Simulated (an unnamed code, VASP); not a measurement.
# BiTeBr: VASP beside the unnamed code

Wanted: the spread between two codes on one cell, functional and k mesh. The structure shown is the end of the VASP relaxation below.

Program: the unnamed code. Level of theory: plane waves, with VASP 6.6.1 beside it; single point at LDA and single point at PBEsol with D4. Results are calculated unless marked as measured.

## 1. The starting structure

The structure is trigonal, space group P3m1 (No. 156). Conventional cell: a = 4.214 Å, b = 4.214 Å, c = 6.265 Å, α = 90.00°, β = 90.00°, γ = 120.00°. Bi has 3 Te at 2.99 Å and 3 Br at 3.07 Å nearest. Te has 3 Bi at 2.99 Å nearest. Nearest to Br lie 3 Bi at 3.07 Å. Farther neighbours and most contacts between anions are not listed.

## 2. VASP: relaxation, LDA

This run makes the geometry at which the two programs are then compared.

Lines of VASP's logs that name or quote its potential files are left out.

Contents of INCAR:

```
SYSTEM = BiTeBr
PREC = Accurate
ENCUT = 450
EDIFF = 1E-06
NELM = 100
ISMEAR = 0
SIGMA = 0.03
LREAL = .FALSE.
ALGO = Normal
GGA = CA
NBANDS = 20
LORBIT = 11
LWAVE = .FALSE.
LCHARG = .FALSE.
KPAR = 16
IBRION = 2
NSW = 30
ISIF = 4
EDIFFG = -0.01
```

Contents of POSCAR:

```
BiTeBr
1.0
    4.2126372899      0.0000000000      0.0000000000
   -2.1063186449      3.6482509100      0.0000000000
    0.0000000000      0.0000000000      6.2700798661
Bi Te Br
1 1 1
Direct
    0.0000000000      0.0000000000      0.0065597934
    0.3333333333      0.6666666667      0.2815543455
    0.6666666667      0.3333333333      0.7118858611
```

Contents of KPOINTS:

```
Automatic mesh
0
Gamma
6 6 4
0 0 0
```

Potentials, in the order of the species: Bi_d, Te and Br (LDA family, release 64).

Run with:

```bash
$ mpirun -np 16 vasp_std
```

Numbers of over 12 decimals in the logs are rounded to 6 here.

The program printed:

```text
[banner, memory and clock lines left out]
running   16 mpi-ranks, on    1 nodes
 distrk:  each k-point on    1 cores,   16 groups
 distr:  one band on    1 cores,    1 groups

 POSCAR found type information on POSCAR BiTeBr
 POSCAR found :  3 types and       3 ions
|                                                                             |
|           W    W    AA    RRRRR   N    N  II  N    N   GGGG   !!!           |
|           W    W   A  A   R    R  NN   N  II  NN   N  G    G  !!!           |
|           W    W  A    A  R    R  N N  N  II  N N  N  G       !!!           |
|           W WW W  AAAAAA  RRRRR   N  N N  II  N  N N  G  GGG   !            |
|           WW  WW  A    A  R   R   N   NN  II  N   NN  G    G                |
|           W    W  A    A  R    R  N    N  II  N    N   GGGG   !!!           |
|                                                                             |
|     For optimal performance we recommend to set                             |
|       NCORE = 2 up to number-of-cores-per-socket                            |
|     NCORE specifies how many cores store one orbital (NPAR=cpu/NCORE).      |
|     This setting can greatly improve the performance of VASP for DFT.       |
|     The default, NCORE=1 might be grossly inefficient on modern             |
|     multi-core architectures or massively parallel machines. Do your        |
|     Unfortunately you need to use the default for GW and RPA                |
|     calculations (for HF NCORE is supported but not extensively tested      |
|     yet).                                                                   |
|                                                                             |

 LDA part: xc-table for (Slater(with rela. corr.)+CA(PZ))
 , standard interpolation
 POSCAR, INCAR and KPOINTS ok, starting setup
 FFT: planning ... GRIDC
 FFT: planning ... GRID_SOFT
 FFT: planning ... GRID
 WAVECAR not read
 entering main loop
       N       E                     dE             d eps       ncg     rms          rms(c)
DAV:   1     0.221541867589E+03    0.22154E+03   -0.11839E+04   968   0.120E+03
DAV:   2     0.850470100480E+01   -0.21304E+03   -0.20476E+03  1096   0.314E+02
DAV:   3    -0.114628007553E+02   -0.19968E+02   -0.19644E+02  1172   0.105E+02
DAV:   4    -0.120910328415E+02   -0.62823E+00   -0.62734E+00  1100   0.214E+01
DAV:   5    -0.121147187392E+02   -0.23686E-01   -0.23684E-01  1388   0.410E+00    0.613E+00
DAV:   6    -0.118638627960E+02    0.25086E+00   -0.75216E-01  1148   0.502E+00    0.421E+00
DAV:   7    -0.118565225118E+02    0.73403E-02   -0.19029E-01  1148   0.202E+00    0.136E+00
DAV:   8    -0.118534448326E+02    0.30777E-02   -0.16634E-02  1120   0.861E-01    0.449E-01
DAV:   9    -0.118534263793E+02    0.18453E-04   -0.27417E-03  1104   0.326E-01    0.962E-02
DAV:  10    -0.118533995782E+02    0.26801E-04   -0.17716E-04  1316   0.796E-02    0.554E-02
DAV:  11    -0.118534076343E+02   -0.80560E-05   -0.48983E-05  1140   0.341E-02    0.188E-02
DAV:  12    -0.118534069097E+02    0.72459E-06   -0.38115E-06  1084   0.121E-02
   1 F= -.11853407E+02 E0= -.11853407E+02  d E =-.118534E+02
[...]
2 F= -.11854228E+02 E0= -.11854228E+02  d E =-.820741E-03
[...]
3 F= -.11854424E+02 E0= -.11854424E+02  d E =-.101691E-02
[...]
4 F= -.11854700E+02 E0= -.11854700E+02  d E =-.276684E-03
 trial-energy change:   -0.000277  1 .order   -0.000279   -0.000332   -0.000226
 step:   3.6198(harm=  3.6198)  dis= 0.00661  next Energy=   -11.854944 (dE=-0.520E-03)
 bond charge predicted
       N       E                     dE             d eps       ncg     rms          rms(c)
DAV:   1    -0.118543174492E+02    0.38368E-03   -0.25286E-01  1020   0.286E+00    0.160E-01
DAV:   2    -0.118549923930E+02   -0.67494E-03   -0.95239E-03  1080   0.785E-01    0.662E-02
DAV:   3    -0.118549649793E+02    0.27414E-04   -0.42360E-04  1352   0.162E-01    0.463E-02
DAV:   4    -0.118549404585E+02    0.24521E-04   -0.44942E-05  1104   0.643E-02    0.185E-02
DAV:   5    -0.118549378231E+02    0.26354E-05   -0.13662E-05  1316   0.331E-02    0.477E-03
DAV:   6    -0.118549378501E+02   -0.27016E-07   -0.13758E-06   660   0.926E-03
   5 F= -.11854938E+02 E0= -.11854938E+02  d E =-.514035E-03
 curvature:  -2.26 expect dE=-0.385E-04 dE for cont linesearch -0.546E-09
 trial: gam= 0.06423 g(F)=  0.182E-05 g(S)=  0.152E-04 ort =-0.294E-06 (trialstep = 0.165E+01)
 search vector abs. value=  0.184E-04
 reached required accuracy - stopping structural energy minimisation
```

Hardware: 16 MPI ranks of AMD EPYC 7R43 (Zen 3), shared host.

Parts of OUTCAR (step 2):

```text
ion  position               nearest neighbor table
   1  0.000  0.000  0.007-   2 2.98   2 2.98   2 2.98   3 3.05   3 3.05   3 3.05
   2  0.333  0.667  0.282-   1 2.98   1 2.98   1 2.98
   3  0.667  0.333  0.712-   1 3.05   1 3.05   1 3.05

  LATTYP: Found a hexagonal cell.
 ALAT       =     4.2126372899
 C/A-ratio  =     1.4883977505

 Subroutine GETGRP returns: Found  6 space group operations
 (whereof  6 operations were pure point group operations)

The static configuration has the point symmetry C_3v.

 Found     24 irreducible k-points:

   k-points           NKPTS =     24   k-points in BZ     NKDIM =     24   number of bands    NBANDS=     20

   dimension x,y,z NGX =    30 NGY =   30 NGZ =   48
   dimension x,y,z NGXF=    60 NGYF=   60 NGZF=   96

   ENCUT  =  450.0 eV  33.07 Ry    5.75 a.u.   7.29  7.29 10.85*2*pi/ulx,y,z

   NELECT =      28.0000    total number of electrons

 k-points in reciprocal lattice and weights: Automatic mesh
   0.00000000  0.00000000  0.00000000       0.007
   0.16666667 -0.00000000  0.00000000       0.042
   0.33333333 -0.00000000  0.00000000       0.042
   0.50000000  0.00000000  0.00000000       0.021
   0.16666667  0.16666667  0.00000000       0.042
   0.33333333  0.16666667  0.00000000       0.083
   0.33333333  0.33333333  0.00000000       0.014
   0.00000000  0.00000000  0.25000000       0.014
   0.16666667 -0.00000000  0.25000000       0.042
[...]
0.33333333  0.16666667  0.50000000       0.083
   0.33333333  0.33333333  0.50000000       0.014

 average (electrostatic) potential at core
       1-106.4129       2 -90.1782       3 -66.8190

 E-fermi :   4.7618

 k-point     1 :       0.0000    0.0000    0.0000
  band No.  band energies     occupation
    ...
     10       2.2929      2.00000
     11       2.2929      2.00000
     12       3.4304      2.00000
     13       3.6219      2.00000
     14       3.6219      2.00000
     15       6.0837      0.00000
     16       6.7973      0.00000
     17       6.7973      0.00000
     18      10.8657      0.00000
     19      11.3399      0.00000
    ...

 k-point     2 :       0.1667   -0.0000    0.0000
  band No.  band energies     occupation
    ...
     10       1.7435      2.00000
     11       1.9548      2.00000
     12       3.5766      2.00000
     13       3.5949      2.00000
     14       4.0289      2.00000
     15       6.1212      0.00000
     16       6.9173      0.00000
     17       6.9779      0.00000
     18      10.0727      0.00000
     19      11.0670      0.00000
    ...

 k-point     3 :       0.3333   -0.0000    0.0000
  band No.  band energies     occupation
    ...
     10       0.8757      2.00000
     11       1.4377      2.00000
     12       2.5361      2.00000
     13       3.4726      2.00000
     14       3.9973      2.00000
     15       6.1006      0.00000
     16       7.0941      0.00000
     17       7.9770      0.00000
     18       8.9751      0.00000
     19      11.8133      0.00000
    ...

  Total        0.2891217      0.2891217      0.2514893      0.0000000     -0.0000000      0.0000000
  in kB        4.8070595      4.8070595      4.1813665      0.0000000     -0.0000000      0.0000000
  external PRESSURE =       4.5984952 kB  Pullay stress =       0.0000000 kB

  energy-cutoff  :      450.00
  volume of cell :       96.36
      direct lattice vectors                 reciprocal lattice vectors
     4.214179770  0.000000000 -0.000000000     0.237294101  0.137001813 -0.000000000
    -2.107089885  3.649586737  0.000000000    -0.000000000  0.274003626 -0.000000000
    -0.000000000  0.000000000  6.265490740     0.000000000 -0.000000000  0.159604418

 POSITION                                       TOTAL-FORCE (eV/Angst)
 -----------------------------------------------------------------------------------
     -2.10709      3.64959      0.04270         0.000000     -0.000000     -0.005003
     -0.00000      2.43306      1.78019        -0.000000      0.000000      0.002249
      2.10709      1.21653      4.44260        -0.000000      0.000000      0.002754
 -----------------------------------------------------------------------------------
    total drift:                                0.000000      0.000000     -0.000200

  FREE ENERGIE OF THE ION-ELECTRON SYSTEM (eV)
  ---------------------------------------------------
  free  energy   TOTEN  =       -11.8549378501 eV

  energy  without entropy=      -11.8549378501  energy(sigma->0) =      -11.85493785

 reached required accuracy - stopping structural energy minimisation

 total charge
# of ion       s       p       d       tot
------------------------------------------
    1        1.618   1.121   9.954  12.694
    2        1.413   1.930   0.029   3.371
    3        1.625   3.190   0.016   4.831
--------------------------------------------------
tot          4.657   6.241   9.998  20.895

[... 3 further parts left out ...]
```

CONTCAR:

```
BiTeBr
   1.00000000000000
     4.2141797695675889    0.0000000000024142   -0.0000000000000000
    -2.1070898847316855    3.6495867365771710    0.0000000000000001
    -0.0000000000000000    0.0000000000000000    6.2654907402158520
  Bi              Te              Br
     1     1     1
Direct
     0.0000000000000000    1.0000000000000000    0.0068147055620354
     0.3333333332999970    0.6666666667000030    0.2841265687583341
     0.6666666667000030    0.3333333332999970    0.7090587256796304
```

## 3. The unnamed code: single point, LDA, volume scaled by 0.985

The unnamed code runs on its default PAW (the set named soft_2) files.

The same cell, functional (in two slightly different forms), mesh and smearing now go to the unnamed code, which takes its cutoff from its data sets.

Contents of input.yaml:

```yaml
crystal:
  lattice:
    - [4.21417977, 0.0, 0.0]
    - [-2.10708988, 3.64958674, 0.0]
    - [0.0, 0.0, 6.26549074]
  atoms:
    - { symbol: Bi, position: [0.0, 0.0, 0.00681471] }
    - { symbol: Te, position: [0.33333333, 0.66666667, 0.28412657] }
    - { symbol: Br, position: [0.66666667, 0.33333333, 0.70905873] }
hamiltonian:
  xc: lda
  pseudopotentials: { kind: paw }
kpoints:
  mp_grid: { grid: [6, 6, 4] }
scf:
  occupations: { method: gaussian, width: 0.03 }
  n_extra_bands: 4
output:
  forces: true
  stress: true
  eigenvalues: true
  write_density: true
  write_potential: true
  elf: true
  volumetric_format: npy
```

Run with:

```bash
$ dft run input.yaml --threads 2 --pin off --max-ram 4608MiB --backend cpu --events-out ev --progress --plain --runs-dir out
```

The program printed:

```text
scf.n_extra_bands = 4 over 19 filled bands (N_el = 38.0): the run solves 23 bands
Engine: dft, aarch64-unknown-linux-gnu
Pseudopotentials: kind: paw
Pseudopotential: Bi, paw, valence charge 15, recommended cutoff 420 eV (normal), Bi.paw
Pseudopotential: Te, paw, valence charge 16, recommended cutoff 420 eV (normal), Te.paw
Pseudopotential: Br, paw, valence charge 7, recommended cutoff 420 eV (normal), Br.paw
Functional definition: SPW92
  exchange = slater_x
  correlation = pw_c
Crystal: 3 atoms, lattice volume = 96.363 Å³
Basis set: ecut = 420 eV, 1863 PW (Γ)
Bands: 23, of which v1, the nominal top of the filled ones, is band 19 counted from 1 (18 counted from 0)
Symmetry: 6 space group operations
Space group: P3m1 (ITA 156), of the structure as read, at distance tolerance 4.6e-5 Å
k-points: 24 of 144 (time reversal used)
Non-local potential: Bi, projectors of the file, l = 0: 2, l = 1: 2, l = 2: 2, l = 3: 2
Non-local potential: Te, projectors of the file, l = 0: 2, l = 1: 2, l = 2: 2, l = 3: 2
Non-local potential: Br, projectors of the file, l = 0: 2, l = 1: 2, l = 2: 2
PAW form: soft (Blöchl's): semilocal exchange-correlation on the pseudo side does not see the compensation charge
PAW frozen core: Bi, regenerated for the run's functional, and the local potential with it (the file was generated under x = pbe(κ = 0.804, μ = 0.219515), c = pbe(β = 0.066725))
PAW frozen core: Te, regenerated for the run's functional, and the local potential with it (the file was generated under x = pbe(κ = 0.804, μ = 0.219515), c = pbe(β = 0.066725))
PAW frozen core: Br, regenerated for the run's functional, and the local potential with it (the file was generated under x = pbe(κ = 0.804, μ = 0.219515), c = pbe(β = 0.066725))
PAW one-centre angular grid: Bi, 590 points (default); XC on 64 Gauss nodes
PAW one-centre angular grid: Te, 590 points (default); XC on 64 Gauss nodes
PAW one-centre angular grid: Br, 110 points (default); XC on 64 Gauss nodes
Initial density: superposition of atomic densities (neutral atoms: chi_scale 0, normalization atom), corrected by the library's trained network
Initial wavefunctions: pseudopotential atomic-orbital guess
Functional: x = slater, c = lda
SCF iter   1: F=—  HF=-21608.270918 eV  |F-HF|=—  |Δ(HF+E_count)|=         —  Δρ=3.83e-3  dr2=8.98e-3  ethr=1.77e-3  ⟨swp⟩=7.5  Hψ=2925  notcnv=0
preconditioner: auto → Resta (q_TF=auto, 2.336 Å⁻¹)  ε∞=4.2  [insulator: Δε(μ)=0.865 eV  Ē_g=8.982 eV  σ=0.030 eV  W_gap=1.00  n_scr=22 (ndim 8)  ℏωp=16.0 eV  f_vac=0.027  D(μ)=0.00/eV (n_scr^D=0)  ε∞_Penn≈4.2]
SCF iter   2: F=—  HF=-21608.267240 eV  |F-HF|=—  |Δ(HF+E_count)|=   3.68e-3  Δρ=2.15e-3  dr2=2.37e-3  ethr=2.36e-5  ⟨swp⟩=2.1  Hψ=1102  notcnv=0
SCF iter   3: F=—  HF=-21608.266798 eV  |F-HF|=—  |Δ(HF+E_count)|=   4.41e-4  Δρ=4.06e-4  dr2=2.50e-4  ethr=6.22e-6  ⟨swp⟩=2.4  Hψ=1028  notcnv=0
SCF iter   4: F=—  HF=-21608.266750 eV  |F-HF|=—  |Δ(HF+E_count)|=   4.85e-5  Δρ=1.25e-4  dr2=2.11e-5  ethr=6.58e-7  ⟨swp⟩=2.3  Hψ=804  notcnv=0
SCF iter   5: F=—  HF=-21608.266749 eV  |F-HF|=—  |Δ(HF+E_count)|=   8.71e-7  Δρ=3.22e-5  dr2=1.40e-6  ethr=5.55e-8  ⟨swp⟩=2.0  Hψ=1008  notcnv=0
SCF iter   6: F=—  HF=-21608.266749 eV  |F-HF|=—  |Δ(HF+E_count)|=   8.05e-8  Δρ=1.44e-5  dr2=2.96e-7  ethr=3.70e-9  ⟨swp⟩=2.0  Hψ=1008  notcnv=0
SCF iter   7: F=-21608.266749 eV  HF=-21608.266749 eV  |F-HF|=4.28e-9  |Δ(HF+E_count)|=   4.76e-8  Δρ=3.39e-6  dr2=1.61e-8  ethr=2.63e-10  ⟨swp⟩=11.1  Hψ=4700  notcnv=0
SCF 1 converged in 7 iterations: F = -21608.266749 eV  dr2 = 1.61e-8
  greatest PAW one-centre occupation: 0.999 electrons in one spin orbital (limit 2), on the Te atom at site 1 (counted from 0), in its partial waves of l = 2
SCF converged after 7 iterations
Free energy (F): -21608.266749 eV
Harris-Foulkes:  -21608.266749 eV  (|F-HF|=4.28e-9)
Internal energy: -21608.266749 eV  (E = F + TS)
E sigma→0 (E₀):  -21608.266749 eV
Fermi energy:    7.728953 eV
--- Per-component energies (eV) ---
  E_band       = -414.571602
  E_kinetic    = 618.474937
  E_local      = -3401.262546  (includes V_loc(G=0)·N_el)
  E_nonlocal   = 332.381751
  E_hartree    = 1537.252741
  E_xc         = -536.482729
  E_vxc        = -355.398814  (∫ρ·V_xc dr)
  E_paw        = -17023.051280  (= ΣΔE_a)
  E_vpaw       = -683.272679  (= ΣTr[D̂ρ^β])
  E_aug_tail   = -0.000735  (compensation charges beyond the density's cutoff)
  E_ewald      = -3136.459177
  E_core_change = 0.880288  (= ΣΔE_core)
  E_smearing   = -0.000000  (= −TS)
  E_closure    = -0.000000  (closes the sum)
  Σ components = -21608.266749   (vs F -21608.266749, Δ=0.00e0)
--- Forces (eV/Å), atoms counted from 1 ---
  atom   1  Bi     0.00000000    -0.00000000     0.03037080
  atom   2  Te    -0.00000000    -0.00000000    -0.04384930
  atom   3  Br    -0.00000000     0.00000000     0.01347881
  max |Σ_I F_I| component: 3.10e-7 eV/Å
--- Stress (GPa, compression-positive) ---
        0.342054      -0.000000      -0.000000
        0.000000       0.342054      -0.000000
       -0.000000      -0.000000       0.247512
  P = ⅓ Tr σ = 0.3105 GPa (3.105 kbar)
--- Band table (eV; the first three rows and the last of 24) ---
  k-point 0: bands = [... 15 lower, 5.0262, 6.1442, 6.3596, 6.3596, 8.8296, 9.5291, 9.5291, 13.5984]
  k-point 1: bands = [... 15 lower, 5.0033, 6.4640, 6.4640, 6.7184, 8.5698, 9.3175, 9.3175, 13.1480]
  k-point 2: bands = [... 15 lower, 4.9824, 6.5763, 6.5763, 7.2880, 8.1699, 9.1076, 9.1076, 12.7793]
  k-point 23: bands = [... 15 lower, 3.0423, 5.9255, 6.3911, 6.6903, 8.9446, 9.9118, 10.3321, 14.1707]
```

It took 4 s on 2 threads of Arm Neoverse V1, shared host; peak memory 0.31 GiB.

The column dr2 measures how far the density is from self-consistency, as an energy; F and HF (Harris–Foulkes) agree once it is small.

The run ends at a pressure of 0.31 GPa, with forces up to 0.044 eV/Å.

## 4. Differences

Known differences besides the potentials themselves: the two LDA forms differ slightly; the data sets hold 38 valence electrons in the unnamed code (default PAW (the set named soft_2) files) and 28 in VASP; the cutoff is 420 eV in the unnamed code and 450 eV in VASP; VASP's log shows a relativistic correction to its local exchange, the unnamed code's none. Total energies have different zeros and are not compared.

Both answers:

| quantity | unnamed code | VASP | difference |
| --- | --- | --- | --- |
| pressure (GPa) | 0.31 | 0.46 | -0.15 |
| gap on the k mesh (eV) | 0.882 | 0.876 | +0.006 |

At this near-relaxed geometry the largest component of a force difference is 46 meV/Å. A gap on the mesh is an upper bound, since the band edges may lie between its points; neither run holds spin-orbit coupling, which can move the band edges of a compound of Bi. The unnamed code's pressure holds a Pulay correction of 0.03 GPa; VASP's holds none.

## 5. Further runs

Further runs change the set-up of one program: the unnamed code's method, potentials or start, or VASP's data sets, cutoff or form of LDA. The table gives the unnamed code less VASP for each quantity, since a change that brings one quantity closer may part another.

| run | r.m.s. force difference (meV/Å) | pressure (GPa) | gap on the k mesh (eV) |
| --- | --- | --- | --- |
| as above | 20 | -0.15 | 0.0062 |
| cores kept as stored | 20 | -0.13 | 0.0040 |
| unnamed code's all-electron LAPW method | 19 | -0.13 | 0.0065 |
| unnamed code's larger PAW set (cutoff 800 eV) | 18 | -0.12 | 0.010 |
| norm-conserving potentials (cutoff 1120 eV) | 22 | -0.21 | 0.0045 |

Wall times of the further runs, in the table's order: the unnamed code 3.9 s, the unnamed code 26 s, the unnamed code 11 s and the unnamed code 12 s, on 2 threads of Arm Neoverse V1, shared host.

[end of part 1 of 2]

[Lines on the potential files, build, host, timing and source positions are cut from VASP's logs without a mark.]

[Logs are printed without paths, hosts, clocks, repeated set-up lines and the standing remarks that a program may print on its own settings, such as how far it seeks lower states.]

[Hosts, paths, dates, database ids (printed as entryN), source tags and the programs' standing remarks are cut or masked in the printed files.]
